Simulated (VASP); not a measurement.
# NiPt (R-3m) in VASP: single point with PBEsol

Aim: the single point of NiPt with PBEsol.

All numbers are computed with VASP 6.6.1; they aren't measurements. Logs are shortened: lines on timing, memory, paths and dates and some standing lists are left out, and cuts for length are marked.

### 1 The cell of the first run

It takes space group R-3m (No. 166, trigonal). Conventional cell: a = 2.707 Å, b = 2.707 Å, c = 12.689 Å, α = 90.00°, β = 90.00°, γ = 120.00°. Within 3.5 Å of Ni (site symmetry -3m) lie 6 Pt at 2.63 Å and 6 Ni at 2.71 Å. Pt (site symmetry -3m) has 6 Ni at 2.63 Å and 6 Pt at 2.71 Å within 3.5 Å.

### 2 Single point, PBEsol, collinear spin, ferromagnetic start

The input, INCAR:

```
SYSTEM = NiPt
ALGO = Normal
EDIFF = 1E-6
ENCUT = 520
GGA = PS
ISIF = 2
ISMEAR = -1
ISPIN = 2
LASPH = .TRUE.
LCHARG = .FALSE.
LMAXMIX = 4
LORBIT = 11
LREAL = .FALSE.
LWAVE = .FALSE.
MAGMOM = -0.8 -0.2
NBANDS = 21
NELM = 150
PREC = Accurate
SIGMA = 0.05
```

The input, KPOINTS:

```
k-points
0
G
  12 12 12
  0 0 0
```

The input, POSCAR:

```
NiPt
1.0
    1.3535998424      0.7815012334      4.2296453483
   -1.3535998424      0.7815012334      4.2296453483
    0.0000000000     -1.5630024668      4.2296453483
Ni Pt
1 1
Direct
    0.0000000000      0.0000000000      0.0000000000
    0.5000000000      0.5000000000      0.5000000000
```

Potentials or basis: VASP PAW PBE potentials, release 64 (Ni, Pt).

Started as:

```sh
$ cat potpaw_PBE.64/Ni/POTCAR potpaw_PBE.64/Pt/POTCAR > POTCAR
$ mpirun -np 1 vasp_std > vasp.out
```

OUTCAR:

```text
SYSTEM = NiPt
   EDIFF = 1E-6
   ENCUT = 520
   GGA = PS
   ISIF = 2
   ISMEAR = -1
   ISPIN = 2
   LASPH = .TRUE.
   LORBIT = 11
   LREAL = .FALSE.
   NELM = 150
   PREC = Accurate

 ion  position               nearest neighbor table
   1  0.000  0.000  0.000-   2 2.63   2 2.63   2 2.63   2 2.63   2 2.63   2 2.63
   2  0.500  0.500  0.500-   1 2.63   1 2.63   1 2.63   1 2.63   1 2.63   1 2.63

  LATTYP: Found a trigonal (rhomboedric) cell.
 ALAT       =     4.5091990956
 COS(alpha) =     0.8197763573

  Lattice vectors:

 A1 = (   1.3535998424,   0.7815012334,   4.2296453483)
 A2 = (  -1.3535998424,   0.7815012334,   4.2296453483)
 A3 = (   0.0000000000,  -1.5630024668,   4.2296453483)

Analysis of symmetry for initial positions (statically):
=====================================================================
 Subroutine PRICEL returns:
 Original cell was already a primitive cell.

 Routine SETGRP: Setting up the symmetry group for a
 trigonal (rhombohedral) supercell.

 Subroutine GETGRP returns: Found 12 space group operations
 (whereof 12 operations were pure point group operations)
 out of a pool of 12 trial point group operations.

The static configuration has the point symmetry D_3d.

Analysis of symmetry for dynamics (positions and initial velocities):
=====================================================================
 Subroutine PRICEL returns:
 Original cell was already a primitive cell.

 Routine SETGRP: Setting up the symmetry group for a
 trigonal (rhombohedral) supercell.

 Subroutine GETGRP returns: Found 12 space group operations
 (whereof 12 operations were pure point group operations)
 out of a pool of 12 trial point group operations.

The dynamic configuration has the point symmetry D_3d.

Analysis of structural, dynamic, and magnetic symmetry:
=====================================================================
 Subroutine PRICEL returns:
 Original cell was already a primitive cell.

 Routine SETGRP: Setting up the symmetry group for a
 trigonal (rhombohedral) supercell.

 Subroutine GETGRP returns: Found 12 space group operations
 (whereof 12 operations were pure point group operations)
 out of a pool of 12 trial point group operations.

The overall configuration has the point symmetry D_3d.

 Subroutine INISYM returns: Found 12 space group operations
 (whereof 12 operations are pure point group operations),
 and found     1 'primitive' translations

----------------------------------------------------------------------------------------

                                     Primitive cell
[... 108 lines left out ...]
   IALGO  =     38    algorithm
   IMIX   =      4    mixing-type and parameters
     AMIX     =   0.40;   BMIX     =  1.00
     AMIX_MAG =   1.60;   BMIX_MAG =  1.00
  volume/ion in A,a.u.               =      13.42        90.58
  Fermi-wavevector in a.u.,A,eV,Ry     =   1.484088  2.804520 29.967082  2.202518
  Thomas-Fermi vector in A             =   2.597669
   LORBIT       =     11    0 simple, 1 ext, 2 COOP (PROOUT), +10 PAW based schemes
   GGA     = PS    functional components
   LHFCALC =     F    Hartree Fock is set to
   AEXX    =    0.0000 exact exchange contribution
   IVDW    =     0    specifies the selected vdW correction
   LEPSILON=     F    determine dielectric tensor
   LRPA    =     F    only Hartree local field effects (RPA)
 spin polarized calculation
  energy-cutoff  :      520.00
  volume of cell :       26.85
 maximum number of plane-waves:       734
 NGX is ok and might be reduce to    36
   NGX = 17   NGY = 17   NGZ = 17

 number of electron      19.9999997 magnetization      -0.9469938

 Free energy of the ion-electron system (eV)
  ---------------------------------------------------
  ext. energy  EPLUGINS =         0.00000000
  ---------------------------------------------------
  free energy    TOTEN  =       -13.18920838 eV

  energy without entropy =      -13.16438776  energy(sigma->0) =      -13.17679807

 E-fermi :   9.8945     XC(G=0): -13.3237

 val. band max:        9.8933517733   @ k =   0.5000   0.4167   0.0833
 cond. band min:       9.8997214677   @ k =  -0.0833   0.5000   0.0833
 fundamental gap:      0.0063696944
 Fermi energy:         9.8944544292

 spin component 1

 k-point     1 :       0.0000    0.0000    0.0000
  band No.  band energies     occupation
      1       0.1060      1.00000
      2       3.6087      1.00000
      3       6.0892      1.00000
      4       6.0892      1.00000
      5       7.7430      1.00000
      6       7.7430      1.00000
[... 565 lines left out ...]
     20      33.5778      0.00000
     21      36.5460      0.00000

 [... further k-points ...]

 spin component 2

 k-point     1 :       0.0000    0.0000    0.0000
  band No.  band energies     occupation
      1       0.0888      1.00000
      2       3.4791      1.00000
      3       5.9323      1.00000
      4       5.9323      1.00000
      5       7.2307      1.00000
      6       7.2307      1.00000
[... 565 lines left out ...]
     20      33.5460      0.00000
     21      36.5211      0.00000

 [... further k-points ...]
[... 5 lines left out ...]
  --------------------------------------------------------------------------------------
  -------------------------------------------------------------------------------------
  Total       -1.3606901     -1.3606901     -1.1375329      0.0000000     -0.0000000      0.0000000
  in kB      -81.2072189    -81.2072189    -67.8889973      0.0000000     -0.0000000      0.0000000
  external PRESSURE =     -76.7678117 kB  Pullay stress =       0.0000000 kB

 VOLUME and BASIS-vectors are now :
 -----------------------------------------------------------------------------
  energy-cutoff  :      520.00
  volume of cell :       26.85
      direct lattice vectors                 reciprocal lattice vectors
     1.353599842  0.781501233  4.229645348     0.369385386  0.213264752  0.078808814
    -1.353599842  0.781501233  4.229645348    -0.369385386  0.213264752  0.078808814
     0.000000000 -1.563002467  4.229645348     0.000000000 -0.426529504  0.078808814

 POSITION                                       TOTAL-FORCE (eV/Angst)
 -----------------------------------------------------------------------------------
      0.00000      0.00000      0.00000        -0.000000     -0.000000      0.000000
      0.00000      0.00000      6.34447         0.000000      0.000000     -0.000000
 -----------------------------------------------------------------------------------
    total drift:                                0.000000      0.000000      0.000000

  FREE ENERGIE OF THE ION-ELECTRON SYSTEM (eV)
  ---------------------------------------------------
  free  energy   TOTEN  =       -13.1892083778 eV

  energy  without entropy=      -13.1643877552  energy(sigma->0) =      -13.17679807

 total charge

# of ion       s       p       d       tot
------------------------------------------
    1        0.425   0.422   8.308   9.154
    2        0.692   0.663   8.028   9.383
--------------------------------------------------
tot          1.117   1.084  16.336  18.537

 magnetization (x)

# of ion       s       p       d       tot
------------------------------------------
    1        0.005   0.012  -0.771  -0.754
    2        0.003   0.018  -0.230  -0.209
--------------------------------------------------
tot          0.008   0.030  -1.001  -0.963
```

OSZICAR:

```text
N       E                     dE             d eps       ncg     rms          rms(c)
DAV:   1     0.108005461958E+03    0.10801E+03   -0.89135E+03 16574   0.110E+03
DAV:   2    -0.952428165592E+01   -0.11753E+03   -0.10788E+03 16556   0.241E+02
DAV:   3    -0.146467059035E+02   -0.51224E+01   -0.49536E+01 18560   0.536E+01
DAV:   4    -0.147149327108E+02   -0.68227E-01   -0.68166E-01 18144   0.556E+00
DAV:   5    -0.147167881796E+02   -0.18555E-02   -0.18554E-02 19175   0.983E-01    0.171E+01
DAV:   6    -0.161973732664E+02   -0.14806E+01   -0.13219E+01 18161   0.688E+01    0.191E+01
DAV:   7    -0.133487783087E+02    0.28486E+01   -0.55892E+00 20065   0.674E+01    0.908E+00
DAV:   8    -0.131972147749E+02    0.15156E+00   -0.60721E-01 22158   0.885E+00    0.202E+00
DAV:   9    -0.131939522576E+02    0.32625E-02   -0.33584E-02 22185   0.231E+00    0.134E+00
DAV:  10    -0.131894518195E+02    0.45004E-02   -0.13006E-02 21414   0.166E+00    0.313E-01
DAV:  11    -0.131893062787E+02    0.14554E-03   -0.37810E-04 20963   0.186E-01    0.204E-01
DAV:  12    -0.131892048613E+02    0.10142E-03   -0.28042E-04 19204   0.258E-01    0.748E-02
DAV:  13    -0.131892109157E+02   -0.60544E-05   -0.28913E-05 23095   0.529E-02    0.379E-02
DAV:  14    -0.131892082607E+02    0.26550E-05   -0.60436E-06 14798   0.272E-02    0.148E-02
DAV:  15    -0.131892083778E+02   -0.11714E-06   -0.25179E-06  9622   0.139E-02
   1 F= -.13189208E+02 E0= -.13176798E+02  d E =-.248206E-01  mag=    -0.9471
```

stdout:

```text
POSCAR found type information on POSCAR NiPt
 POSCAR found :  2 types and       2 ions
 scaLAPACK will be used
 -----------------------------------------------------------------------------
|                                                                             |
|                                                                             |
|     You enforced a specific xc type in the INCAR file but a different       |
|     I HOPE YOU KNOW WHAT YOU ARE DOING!                                     |
|                                                                             |
 -----------------------------------------------------------------------------

 LDA part: xc-table for (Slater+PW92), standard interpolation
 POSCAR, INCAR and KPOINTS ok, starting setup
 FFT: planning ... GRIDC
 FFT: planning ... GRID_SOFT
 FFT: planning ... GRID
 WAVECAR not read
 entering main loop
```

Run time: 13 min. Hardware: 1 thread of AMD EPYC 7R13 (Zen 3), shared host; peak memory 0.34 GiB.

What came out:

```
Free energy                                           : -13.1892 eV
Pressure                                              : -7.7 GPa
Net moment                                            : -0.95 μB per cell
Site moments                                          : Ni -0.75; Pt -0.21 μB
Valence electrons inside the program's atomic spheres : Ni 9.15; Pt 9.38
```

Levels at points of the mesh, in eV from the Fermi level:
Spin up:
| k point | band 7 | band 8 | band 9 | band 10 | band 11 | band 12 | band 13 | band 14 |
| --- | --- | --- | --- | --- | --- | --- | --- | --- |
| (0.00, 0.00, 0.00) | -1.73 | -0.74 | -0.74 | -0.05 | 0.30 | 0.30 | 6.53 | 15.26 |
| (0.50, 0.00, 0.00) | -1.68 | -0.90 | 0.05 | 0.38 | 1.91 | 3.51 | 7.08 | 8.97 |
| (0.50, 0.50, 0.00) | -0.01 | 0.14 | 0.20 | 0.55 | 0.60 | 1.95 | 5.72 | 9.21 |
| (0.50, 0.50, 0.50) | -1.21 | -1.21 | -1.19 | -1.19 | -0.62 | -0.62 | 12.95 | 15.80 |
Spin down:
| k point | band 9 | band 10 | band 11 | band 12 | band 13 | band 14 |
| --- | --- | --- | --- | --- | --- | --- |
| (0.00, 0.00, 0.00) | -1.30 | -0.33 | -0.33 | -0.05 | 6.28 | 15.27 |
| (0.50, 0.00, 0.00) | -0.76 | 0.23 | 1.46 | 3.42 | 6.85 | 8.92 |
| (0.50, 0.50, 0.00) | -0.31 | -0.06 | 0.29 | 1.94 | 5.47 | 9.03 |
| (0.50, 0.50, 0.50) | -1.39 | -1.39 | -1.37 | -1.37 | 12.81 | 15.77 |

Caveat: the PAW data sets were made with another functional, which shifts forces and pressure a little; spin-orbit coupling is left out, which moves the levels of the heavy elements.
